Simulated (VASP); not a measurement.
## TiBeB under changes of volume

One of the cells (9.945 Å³/atom); the others are scaled copies at fixed shape and fractional positions:

```
CELL_PARAMETERS angstrom
3.29995 0.00000 0.00000
-1.64997 2.85784 0.00000
0.00000 0.00000 3.16373
ATOMIC_POSITIONS crystal
Ti 0.00000 0.00000 0.00000
B 0.66667 0.33333 0.50000
Be 0.33333 0.66667 0.50000
```

The cell comes from a database or a generator and needn't be the stable form of this composition.

```yaml
Program: VASP 6.6.1
Functional: PBE
Potentials_or_basis: VASP PAW PBE potentials, release 64 (Ti_sv, B, Be)
Cutoff: 520 eV
k_mesh: 9 × 9 × 8
Occupations: fermi-dirac, width 0.05 eV
Spin: no spin polarisation
```

```tsv
volume (Å³/atom)	energy over the lowest point (meV/atom)	pressure (GPa)
9.165	?	?
9.360	7.90	8.1
9.555	0.55	3.9
9.945	0.00	-3.3
10.140	5.94	-6.5
10.335	15.53	-9.3
```

Task: What does the run at 9.165 Å³/atom give?

Result: Energy over the lowest point 20.61 meV/atom; pressure 12.7 GPa.

Worked out: A Birch-Murnaghan fit of order 3 (a polynomial in V^(-2/3)) to the other rows has its minimum at 9.76 Å³/atom with B0 = V·E''(V) = 181 GPa and B' = 3.8 at fixed shape and positions, which overstates the stiffness. It gives 20.61 meV/atom at 9.165 Å³/atom, against the run's 20.61, and -dE/dV = 12.8 GPa, against 12.7.

Energies are extrapolated to zero smearing.

Cost: 6 timed runs behind this (PBE equation of state; inputs of 3 atoms) needed 14 to 37 s of wall time each (median 24 s), on one MPI rank of Intel Xeon Platinum 8488C (Sapphire Rapids). Launch command: `mpirun -np 1 vasp_std > vasp.out`. The hosts were shared with other jobs.
